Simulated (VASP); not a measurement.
Si (diamond): the cohesive energy from VASP (plane waves, PAW) at several levels of theory. Atoms are spin-polarised in a large box without symmetry, with the spin fixed by Hund's rule, and may not be in the lowest state of each functional; no zero-point energy is added. The PBE atom ended with fractionally filled p levels, while the RPBE atom has whole occupations. PBE's cohesive energy thus comes out somewhat too large, and small differences between levels can stem from the atoms' states.

```json
[
 {"level": "LDA", "cohesive energy (eV/atom)": "5.34", "error against measurement": "+14.1 %"},
 {"level": "PBE", "cohesive energy (eV/atom)": "4.61", "error against measurement": "-1.5 %"},
 {"level": "PBEsol", "cohesive energy (eV/atom)": "4.96", "error against measurement": "+5.9 %"},
 {"level": "revPBE", "cohesive energy (eV/atom)": "4.27", "error against measurement": "-8.8 %"},
 {"level": "RPBE", "cohesive energy (eV/atom)": "4.23", "error against measurement": "-9.6 %"},
 {"level": "PBE-D3(BJ)", "cohesive energy (eV/atom)": "4.92", "error against measurement": "+5.2 %"},
 {"level": "TPSS", "cohesive energy (eV/atom)": "4.44", "error against measurement": "-5.1 %"},
 {"level": "revTPSS", "cohesive energy (eV/atom)": "4.51", "error against measurement": "-3.7 %"},
 {"level": "r2SCAN", "cohesive energy (eV/atom)": "4.67", "error against measurement": "-0.2 %"},
 {"level": "HSE06", "cohesive energy (eV/atom)": "4.57", "error against measurement": "-2.3 %"}
]
```

Measured: 4.68 eV/atom at 0 K (as given by Gábor I. Csonka et al., Physical Review B (2009), arXiv:0903.4037; from 0 K enthalpies of formation; zero-point vibration energy (9/8 kB θD) added).

The cell of the LDA run:

```
CELL_PARAMETERS angstrom
      0.00000     2.70163     2.70163
      2.70163     0.00000     2.70163
      2.70163     2.70163     0.00000
ATOMIC_POSITIONS crystal
  Si 0.00000 0.00000 0.00000
  Si 0.25000 0.25000 0.25000
```

Only levels that ran to the end are used. Left out are those held back, those with too coarse a band path, GW runs whose mesh misses a band edge, hybrids' fits of cells that aren't cubic and levels without matching references; a question may draw on a part of the rest.

The compound is Si in the diamond structure.
